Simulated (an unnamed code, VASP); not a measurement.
# CoSi2 in two plane-wave programs, part 2 of 2

Aim: how closely do two programs agree when they are given the same cell, functional and k mesh? The cell is taken from a series of runs on this material, whose earlier steps may have relaxed, scaled, displaced or heated it; both programs get it as it stands.

VASP 6.6.1 and the unnamed code.

So far: Set-up; VASP: zone-centre phonons, PBEsol.

## 3. The unnamed code: zone-centre phonons, PBEsol

Level of this step: the unnamed code beside VASP: Kohn-Sham DFT, plane waves, PBEsol (unnamed code).

The unnamed code runs on its PAW soft_1 files.

The same cell, functional, mesh and smearing now go to the unnamed code, which takes its cutoff from its data sets.

Input file input.yaml:

```yaml
crystal:
  lattice:
    - [0.0, 2.6868958063, 2.5765867723]
    - [2.6868958063, 0.0, 2.5765867723]
    - [2.6868958063, 2.6868958063, 0.0]
  atoms:
    - { symbol: Si, position: [0.25, 0.25, 0.25] }
    - { symbol: Si, position: [0.75, 0.75, 0.75] }
    - { symbol: Co, position: [0.0, 0.0, 0.0] }
kpoints:
  mp_grid: { grid: [16, 16, 16] }
hamiltonian:
  xc: pbesol
  pseudopotentials: { kind: paw, paw: { folder: soft_1 }, xc_functional: pbe }
scf:
  occupations: { method: methfessel_paxton, width: 0.2 }
output:
  eigenvalues: true
phonons:
  method: dfpt
```

Run with:

```console
dft run input.yaml --threads 4 --pin off --max-ram 10240MiB --backend cpu --events-out ev --progress --plain --runs-dir out
```

Numbers of over 12 decimals in the logs are rounded to 6 here.

Log:

```text
zone centre: on kpoints.mp_grid the ground state, and the responses unless they are solved on pairs of k-points, stand on 621 of the mesh's 4096 k-points, reduced under 4 symmetry operations, with k and −k counted as one. Each operation leaves every solved displacement unchanged or reverses it
Engine: dft, x86_64-unknown-linux-gnu
Pseudopotentials: kind: paw
Pseudopotential: Si, paw, valence charge 4, recommended cutoff 420 eV (normal), soft_1/Si.paw
Pseudopotential: Co, paw, valence charge 17, recommended cutoff 420 eV (normal), soft_1/Co.paw
Functional definition: PBEsol
  exchange = pbesol_x
  correlation = pbesol_c
Crystal: 3 atoms, lattice volume = 37.203 Å³
Basis set: ecut = 420 eV, 733 PW (Γ), exchange–correlation on 54×54×54 points (8 copies of the dense FFT grid, shifted against one another)
Bands: 17, of which v1, the nominal top of the filled ones, is band 13 counted from 1 (12 counted from 0)
Symmetry: 16 space group operations
k-points: 621 of 4096 (irreducible under 4 space group operations, time reversal used)
Non-local potential: Si, projectors of the file, l = 0: 2, l = 1: 2, l = 2: 1
Non-local potential: Co, projectors of the file, l = 0: 3, l = 1: 2, l = 2: 3, l = 3: 1
PAW form: soft (Blöchl's): semilocal exchange-correlation on the pseudo side does not see the compensation charge
PAW frozen core: Si, regenerated for the run's functional, and the local potential with it (the file was generated under x = pbe(κ = 0.804, μ = 0.219515), c = pbe(β = 0.066725))
PAW frozen core: Co, regenerated for the run's functional, and the local potential with it (the file was generated under x = pbe(κ = 0.804, μ = 0.219515), c = pbe(β = 0.066725))
PAW one-centre angular grid: Si, 110 points (default); XC on 64 Gauss nodes
PAW one-centre angular grid: Co, 590 points (default); XC on 64 Gauss nodes
Initial density: superposition of atomic densities (chi_scale 0.1, normalization cell, long waves kept (reshape's long-wave potential 0.00 eV rms))
Initial wavefunctions: pseudopotential atomic-orbital guess
Functional: x = pbesol(κ = 0.804, μ = 0.123457), c = pbesol(β = 0.046)
SCF iter   1: F=—  HF=-6338.917730 eV  |F-HF|=—  |Δ(HF+E_count)|=         —  Δρ=1.37e-1  dr2=7.81e0  ethr=3.10e-3  ⟨swp⟩=5.1  Hψ=53732  notcnv=0
preconditioner: auto → Kerker (q_TF=auto, 2.553 Å⁻¹)  [metal: Δε(μ)=0.014 eV  Ē_g=8.942 eV  σ=0.200 eV  W_gap=0.06  n_scr=14 (ndim 8)  ℏωp=25.1 eV  f_vac=0.000  D(μ)=0.96/eV (n_scr^D=8)]
SCF iter   2: F=—  HF=-6338.194381 eV  |F-HF|=—  |Δ(HF+E_count)|=   7.23e-1  S|Δr|=    0.00e0  Δρ=5.93e-2  dr2=2.02e0  ethr=3.10e-3  ⟨swp⟩=2.7  Hψ=22147  notcnv=0  defer=116
SCF iter   3: F=—  HF=-6337.734373 eV  |F-HF|=—  |Δ(HF+E_count)|=   4.60e-1  S|Δr|=    0.00e0  Δρ=2.10e-2  dr2=2.27e-1  ethr=3.10e-3  ⟨swp⟩=2.1  Hψ=18267  notcnv=0  defer=116
SCF iter   4: F=—  HF=-6337.706803 eV  |F-HF|=—  |Δ(HF+E_count)|=   2.76e-2  S|Δr|=    0.00e0  Δρ=9.61e-3  dr2=2.48e-2  ethr=9.08e-4  ⟨swp⟩=1.2  Hψ=15600  notcnv=0  defer=113
SCF iter   5: F=—  HF=-6337.706036 eV  |F-HF|=—  |Δ(HF+E_count)|=   7.68e-4  S|Δr|=    0.00e0  Δρ=3.31e-3  dr2=5.26e-3  ethr=9.92e-5  ⟨swp⟩=1.1  Hψ=10837  notcnv=0  defer=109
SCF iter   6: F=—  HF=-6337.705305 eV  |F-HF|=—  |Δ(HF+E_count)|=   7.31e-4  S|Δr|=    0.00e0  Δρ=8.47e-4  dr2=4.44e-4  ethr=2.10e-5  ⟨swp⟩=1.0  Hψ=10539  notcnv=0  defer=109
SCF iter   7: F=—  HF=-6337.705289 eV  |F-HF|=—  |Δ(HF+E_count)|=   1.59e-5  S|Δr|=    0.00e0  Δρ=1.40e-4  dr2=1.20e-5  ethr=1.77e-6  ⟨swp⟩=2.2  Hψ=15748  notcnv=0  defer=109
SCF iter   8: F=—  HF=-6337.705288 eV  |F-HF|=—  |Δ(HF+E_count)|=   3.57e-7  S|Δr|=    0.00e0  Δρ=1.63e-5  dr2=1.38e-7  ethr=4.81e-8  ⟨swp⟩=2.1  Hψ=13235  notcnv=0  defer=109
SCF iter   9: F=—  HF=-6337.705288 eV  |F-HF|=—  |Δ(HF+E_count)|=   4.69e-8  S|Δr|=    0.00e0  Δρ=4.39e-6  dr2=5.37e-9  ethr=5.53e-10  ⟨swp⟩=2.0  Hψ=15540  notcnv=0  defer=109
SCF iter  10: F=—  HF=-6337.705288 eV  |F-HF|=—  |Δ(HF+E_count)|=  5.65e-10  S|Δr|=    0.00e0  Δρ=4.78e-7  dr2=8.36e-11  ethr=2.15e-11  ⟨swp⟩=2.4  Hψ=16540  notcnv=0  defer=109
SCF iter  11: F=-6337.705288 eV  HF=-6337.705288 eV  |F-HF|=3.64e-12  |Δ(HF+E_count)|=  1.55e-11  S|Δr|=    0.00e0  Δρ=1.06e-7  dr2=3.84e-12  ethr=1.00e-12  ⟨swp⟩=6.7  Hψ=48225  notcnv=0
SCF 1 converged in 11 iterations: F = -6337.705288 eV  dr2 = 3.84e-12
  greatest PAW one-centre occupation: 1.000 electrons in one spin orbital (limit 2), on the Co atom at site 2 (counted from 0), in its partial waves of l = 1
DFPT response loops at Γ: preconditioner auto → Kerker (q_TF=auto, 2.553 Å⁻¹) (partly filled bands, converged f_vac=0.000); β = 1.00, the filter's whole step (`scf.mixing.beta` (0.50) is not read by the response loops under this deck's `scf.mixing.preconditioner`; to damp them name `kerker` or `kerker_dos`, under which they read `scf.mixing.beta`, and type it under 1.00, their step now; both keys bind the ground state too); Broyden in place of MSR1
SCF converged after 11 iterations
Stability not checked: this state was not tested for a lower state beside it, because cold or Methfessel-Paxton smearing, or corrected tetrahedra, fill the levels in a way that the test cannot read (fill_not_monotonic; see scf.lower_state_search)
Free energy (F): -6337.705288 eV
Harris-Foulkes:  -6337.705288 eV  (|F-HF|=3.64e-12)
Internal energy: -6337.705937 eV  (E = F + TS)
E sigma→0 (E₀):  -6337.705450 eV
Entropy (-TS):   0.000648 eV (0.216 meV/atom)
Fermi energy:    13.273714 eV
--- Per-component energies (eV) ---
  E_band       = -274.722822
  E_kinetic    = 386.451921
  E_local      = -3873.537000  (includes V_loc(G=0)·N_el)
  E_nonlocal   = 481.363178
  E_hartree    = 1757.242619
  E_xc         = -209.060754
  E_vxc        = -221.503435  (∫ρ·V_xc dr)
  E_paw        = -2536.704216  (= ΣΔE_a)
  E_vpaw       = -561.982852  (= ΣTr[D̂ρ^β])
  E_aug_tail   = 0.000031  (compensation charges beyond the density's cutoff)
  E_ewald      = -2343.713256
  E_core_change = 0.251541  (= ΣΔE_core)
  E_smearing   = 0.000648  (= −TS)
  E_closure    = 0.000000  (closes the sum)
  Σ components = -6337.705288   (vs F -6337.705288, Δ=0.00e0)
--- Band table (eV; the first three rows and the last of 621) ---
  k-point 0: bands = [... 9 lower, 11.3772, 14.3990, 16.4823, 16.5679, 16.5679, 17.0107, 17.0543, 17.0543]
  k-point 1: bands = [... 9 lower, 11.3573, 14.4328, 15.5864, 16.1639, 16.2748, 17.2876, 17.4725, 18.0604]
  k-point 2: bands = [... 9 lower, 11.3060, 14.0434, 15.1714, 15.5984, 15.7052, 17.7429, 17.7444, 18.3266]
  k-point 620: bands = [... 9 lower, 11.2703, 11.2703, 11.3684, 11.8624, 14.8150, 16.0524, 21.9766, 23.0965]
--- Phonons (Γ-DFPT): 4 representative perturbations + reference, on 621 of 4096 k-points (Σ response iterations 12) ---
  k mesh reduced under 4 symmetry operations, with k and −k counted as one. Each operation leaves every solved displacement unchanged or reverses it
  ASR residual: 3.915e-5 → 0.000e0 eV/Å²; symmetrization residual: 8.564e-7 eV/Å²
  ASR residual per site (eV/Å²): 1.55e-5 1.55e-5 3.92e-5
  Γ frequencies (cm⁻¹): 0.00 0.00 0.00 328.27 328.27 347.48 347.48 348.96 385.58
  non-analytic LO–TO correction: not included (Born effective charges unavailable; polar crystals: no LO–TO splitting at Γ)
```

It took 96 s on 4 threads of Intel Xeon at 2.50GHz (Skylake/Cascade Lake), shared host; peak memory 1.4 GiB.

The column dr2 measures how far the density is from self-consistency, as an energy; F and HF (Harris–Foulkes) agree once it is small.

## 4. Differences

Known differences besides the potentials themselves: the data sets hold 25 valence electrons in the unnamed code (on its PAW soft_1 files) and 17 in VASP; the cutoff is 420 eV in the unnamed code and 600 eV in VASP; the unnamed code makes its cores anew for this functional, VASP keeps those of its PBE data sets. Total energies have different zeros and are not compared.

Both answers:

| quantity | unnamed code | VASP | difference |
| --- | --- | --- | --- |
| optical mode 1 to 2 (cm⁻¹) | 328.3 | 329.1 | -0.24 % |
| optical mode 3 to 4 (cm⁻¹) | 347.5 | 349.8 | -0.66 % |
| optical mode 5 (cm⁻¹) | 349.0 | 350.8 | -0.53 % |
| optical mode 6 (cm⁻¹) | 385.6 | 386.5 | -0.24 % |

Modes are paired by rising frequency, not by their patterns, so a pair may set unlike modes beside each other; they are those without the splitting of longitudinal modes.

## 5. Results

| Quantity | Value |
| --- | --- |
| r.m.s. difference of the optical zone-centre modes, each program's sorted by frequency (zone-centre phonons, PBEsol) | 1.7 cm⁻¹ |
| difference in optical mode 3 to 4 (zone-centre phonons, PBEsol) | -0.7 % |

What this shows: The r.m.s. difference of the optical zone-centre modes, each program's sorted by frequency is 1.7 cm⁻¹ (zone-centre phonons, PBEsol). The data sets hold unlike numbers of valence electrons (25 in the unnamed code and 17 in VASP), so part of the differences may come from the potentials. Among the rows given in per cent, the largest difference of the zone-centre phonons, PBEsol pair is in optical mode 3 to 4, -0.7 %. How closely two codes agree says nothing of how well the functional describes the real material.

[Lines on the potential files, build, host, timing and source positions are cut from VASP's logs without a mark.]

[Logs are printed without paths, hosts, clocks, repeated set-up lines and the standing remarks that a program may print on its own settings, such as how far it seeks lower states.]

[Hosts, paths, dates, database ids (printed as entryN), source tags and the programs' standing remarks are cut or masked in the printed files.]

[VASP runs that did not converge can be left out without a line of their own.]
